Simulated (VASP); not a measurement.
# Sr3SbP (Pm-3m) in VASP: single point with PBEsol

Aim: the single point of Sr3SbP with PBEsol.

All numbers are computed with VASP 6.6.1; they aren't measurements. Logs are shortened: lines on timing, memory, paths and dates and some standing lists are left out, and cuts for length are marked.

## Step 1: The cell of the first run

Symmetry: Pm-3m, No. 221, cubic system. The conventional cell has a = 5.740 Å, b = 5.740 Å, c = 5.740 Å, α = 90.00°, β = 90.00°, γ = 90.00°. Within 3.8 Å of Sr (site symmetry 4/mmm) lie 2 P at 2.87 Å. Sb (site symmetry m-3m) has 12 Sr at 4.06 Å and 8 P at 4.97 Å within 5.3 Å. P (site symmetry m-3m) has 6 Sr at 2.87 Å within 3.8 Å.

## Step 2: Single point, PBEsol

The input, INCAR:

```
  PREC = Accurate
  ENCUT = 520
  EDIFF = 1E-6
  ISMEAR = 0
  SIGMA = 0.03
  LREAL = False
  LASPH = True
  NELM = 80
  ALGO = Normal
  ISIF = 2
  LWAVE = False
  LCHARG = True
  GGA = PS
  LELF = True
  LVHAR = True
  NBANDS = 28
```

The input, KPOINTS:

```
regular mesh
0
Gamma
  6 6 6
```

The input, POSCAR:

```
Sr3SbP
1.0
    5.7400000000      0.0000000000      0.0000000000
    0.0000000000      5.7400000000      0.0000000000
    0.0000000000      0.0000000000      5.7400000000
Sr Sb P
3 1 1
Direct
    0.0000000000      0.5000000000      0.5000000000
    0.5000000000      0.0000000000      0.5000000000
    0.5000000000      0.5000000000      0.0000000000
    0.0000000000      0.0000000000      0.0000000000
    0.5000000000      0.5000000000      0.5000000000
```

Potentials or basis: VASP PAW PBE potentials, release 64 (Sr_sv, Sb, P).

Run with:

```console
> cat potpaw_PBE.64/Sr_sv/POTCAR potpaw_PBE.64/Sb/POTCAR potpaw_PBE.64/P/POTCAR > POTCAR
> mpirun -np 1 vasp_std > vasp.out
```

OUTCAR:

```text
PREC = Accurate
   ENCUT = 520
   EDIFF = 1E-6
   ISMEAR = 0
   LREAL = False
   LASPH = True
   NELM = 80
   ISIF = 2
   GGA = PS

 ion  position               nearest neighbor table
   1  0.000  0.500  0.500-   5 2.87   5 2.87   4 4.06   2 4.06   3 4.06   4 4.06   2 4.06   4 4.06
                             4 4.06   2 4.06   3 4.06   3 4.06   3 4.06   2 4.06
   2  0.500  0.000  0.500-   5 2.87   5 2.87   4 4.06   1 4.06   3 4.06   4 4.06   1 4.06   3 4.06
                             3 4.06   3 4.06   1 4.06   4 4.06   4 4.06   1 4.06
   3  0.500  0.500  0.000-   5 2.87   5 2.87   4 4.06   1 4.06   1 4.06   2 4.06   2 4.06   2 4.06
                             4 4.06   2 4.06   1 4.06   4 4.06   1 4.06   4 4.06
   4  0.000  0.000  0.000-   1 4.06   2 4.06   3 4.06   1 4.06   2 4.06   1 4.06   3 4.06   1 4.06
                             2 4.06   3 4.06   2 4.06   3 4.06
   5  0.500  0.500  0.500-   1 2.87   2 2.87   3 2.87   3 2.87   2 2.87   1 2.87

  LATTYP: Found a simple cubic cell.
 ALAT       =     5.7400000000

  Lattice vectors:

 A1 = (   5.7400000000,   0.0000000000,   0.0000000000)
 A2 = (   0.0000000000,   5.7400000000,   0.0000000000)
 A3 = (   0.0000000000,   0.0000000000,   5.7400000000)

Analysis of symmetry for initial positions (statically):
=====================================================================
 Subroutine PRICEL returns:
 Original cell was already a primitive cell.

 Routine SETGRP: Setting up the symmetry group for a
 simple cubic supercell.

 Subroutine GETGRP returns: Found 48 space group operations
 (whereof 48 operations were pure point group operations)
 out of a pool of 48 trial point group operations.

The static configuration has the point symmetry O_h .

Analysis of symmetry for dynamics (positions and initial velocities):
=====================================================================
 Subroutine PRICEL returns:
 Original cell was already a primitive cell.

 Routine SETGRP: Setting up the symmetry group for a
 simple cubic supercell.

 Subroutine GETGRP returns: Found 48 space group operations
 (whereof 48 operations were pure point group operations)
 out of a pool of 48 trial point group operations.

The dynamic configuration has the point symmetry O_h .

 Subroutine INISYM returns: Found 48 space group operations
 (whereof 48 operations are pure point group operations),
 and found     1 'primitive' translations

----------------------------------------------------------------------------------------

                                     Primitive cell

  volume of cell :     189.1192

  direct lattice vectors                    reciprocal lattice vectors
[... 93 lines left out ...]
   NFREE  =      0    steps in history (QN), initial steepest desc. (CG)
   ISIF   =      2    stress and relaxation
   ISYM   =      2    0-nonsym 1-usesym 2-fastsym
   POTIM  = 0.5000    time-step for ionic-motion
   TEBEG  =    0.0;   TEEND  =   0.0 temperature during run
   PSTRESS=    0.0 pullay stress
   NELECT =      40.0000    total number of electrons
   NUPDOWN=      -1.0000    fix difference up-down
   EMIN   =  10.00;   EMAX   =-10.00  energy-range for DOS
   EFERMI =   0.00;   METHOD = LEGACY
   ISMEAR =     0;   SIGMA  =   0.03  broadening in eV -4-tet -1-fermi 0-gaus
   EFERMI_NEDOS =   21; number of points for ismear=-14 and -15
   IALGO  =     38    algorithm
   IMIX   =      4    mixing-type and parameters
     AMIX     =   0.40;   BMIX     =  1.00
     AMIX_MAG =   1.60;   BMIX_MAG =  1.00
  volume/ion in A,a.u.               =      37.82       255.25
  Fermi-wavevector in a.u.,A,eV,Ry     =   0.975400  1.843240 12.944664  0.951406
  Thomas-Fermi vector in A             =   2.105937
   LORBIT       =      0    0 simple, 1 ext, 2 COOP (PROOUT), +10 PAW based schemes
   GGA     = PS    functional components
   LHFCALC =     F    Hartree Fock is set to
   AEXX    =    0.0000 exact exchange contribution
   IVDW    =     0    specifies the selected vdW correction
   LEPSILON=     F    determine dielectric tensor
   LRPA    =     F    only Hartree local field effects (RPA)
 non-spin polarized calculation
 Gauss-broadening in eV      SIGMA  =   0.03
  energy-cutoff  :      520.00
  volume of cell :      189.12
 maximum number of plane-waves:      5125
 NGX is ok and might be reduce to    48
   NGX = 21   NGY = 21   NGZ = 21

 number of electron      40.0000001 magnetization

 Free energy of the ion-electron system (eV)
  ---------------------------------------------------
  ext. energy  EPLUGINS =         0.00000000
  ---------------------------------------------------
  free energy    TOTEN  =       -20.41182224 eV

  energy without entropy =      -20.41182224  energy(sigma->0) =      -20.41182224

 E-fermi :   2.6084     XC(G=0):  -8.3036

 val. band max:        2.4801196167   @ k =   0.0000   0.0000   0.0000
 cond. band min:       2.7271210277   @ k =   0.0000   0.0000   0.0000
 fundamental gap:      0.2470014109
 Fermi energy:         2.6083782115

 k-point     1 :       0.0000    0.0000    0.0000
  band No.  band energies     occupation
      1     -33.0142      2.00000
      2     -32.9828      2.00000
      3     -32.9828      2.00000
      4     -15.1909      2.00000
      5     -15.1909      2.00000
      6     -15.1909      2.00000
[... 609 lines left out ...]
     27       5.6021      0.00000
     28       6.9758      0.00000

------------------------ aborting loop because EDIFF is reached ----------------------------------------

  FORCE on cell =-STRESS in cart. coord.  units (eV):
  Direction    XX          YY          ZZ          XY          YZ          ZX
  --------------------------------------------------------------------------------------
  -------------------------------------------------------------------------------------
  Total       -1.4490016     -1.4490016     -1.4490016     -0.0000000     -0.0000000     -0.0000000
  in kB      -12.2756295    -12.2756295    -12.2756295     -0.0000000     -0.0000000     -0.0000000
  external PRESSURE =     -12.2756295 kB  Pullay stress =       0.0000000 kB

 VOLUME and BASIS-vectors are now :
 -----------------------------------------------------------------------------
  energy-cutoff  :      520.00
  volume of cell :      189.12
      direct lattice vectors                 reciprocal lattice vectors
     5.740000000  0.000000000  0.000000000     0.174216028  0.000000000  0.000000000
     0.000000000  5.740000000  0.000000000     0.000000000  0.174216028  0.000000000
     0.000000000  0.000000000  5.740000000     0.000000000  0.000000000  0.174216028

 POSITION                                       TOTAL-FORCE (eV/Angst)
 -----------------------------------------------------------------------------------
      0.00000      2.87000      2.87000         0.000000      0.000000      0.000000
      2.87000      0.00000      2.87000         0.000000      0.000000      0.000000
      2.87000      2.87000      0.00000         0.000000      0.000000      0.000000
      0.00000      0.00000      0.00000         0.000000      0.000000      0.000000
      2.87000      2.87000      2.87000         0.000000      0.000000      0.000000
 -----------------------------------------------------------------------------------
    total drift:                                0.000000      0.000000     -0.000000

  FREE ENERGIE OF THE ION-ELECTRON SYSTEM (eV)
  ---------------------------------------------------
  free  energy   TOTEN  =       -20.4118222386 eV

  energy  without entropy=      -20.4118222386  energy(sigma->0) =      -20.41182224
```

It took 2.9 min on 1 thread of AMD EPYC 7R43 (Zen 3), shared host; peak memory 0.33 GiB.

What came out:

| Quantity | Value |
| --- | --- |
| Free energy | -20.4118 eV |
| Pressure | -1.2 GPa |
| Band gap on the k mesh | 0.25 eV, direct |

Levels at points of the mesh, in eV from the valence-band top:
| k point | band 16 | band 17 | band 18 | band 19 | band 20 | band 21 | band 22 | band 23 | band 24 | band 25 |
| --- | --- | --- | --- | --- | --- | --- | --- | --- | --- | --- |
| (0.00, 0.00, 0.00) | -1.16 | -1.16 | 0.00 | 0.00 | 0.00 | 0.25 | 0.67 | 0.67 | 1.06 | 1.06 |
| (0.50, 0.00, 0.00) | -2.04 | -1.14 | -1.14 | -0.79 | -0.79 | 1.38 | 1.47 | 1.64 | 2.75 | 2.81 |
| (0.50, 0.50, 0.00) | -2.84 | -1.37 | -1.14 | -1.14 | -0.85 | 1.76 | 2.01 | 2.01 | 2.25 | 2.86 |
| (0.50, 0.50, 0.50) | -2.80 | -2.80 | -1.18 | -1.18 | -1.18 | 1.94 | 1.94 | 1.94 | 2.59 | 3.12 |

Caveat: the PAW data sets were made with another functional, which shifts forces and pressure a little; spin-orbit coupling is left out, which moves the levels of the heavy elements. A k mesh can miss the band edges.
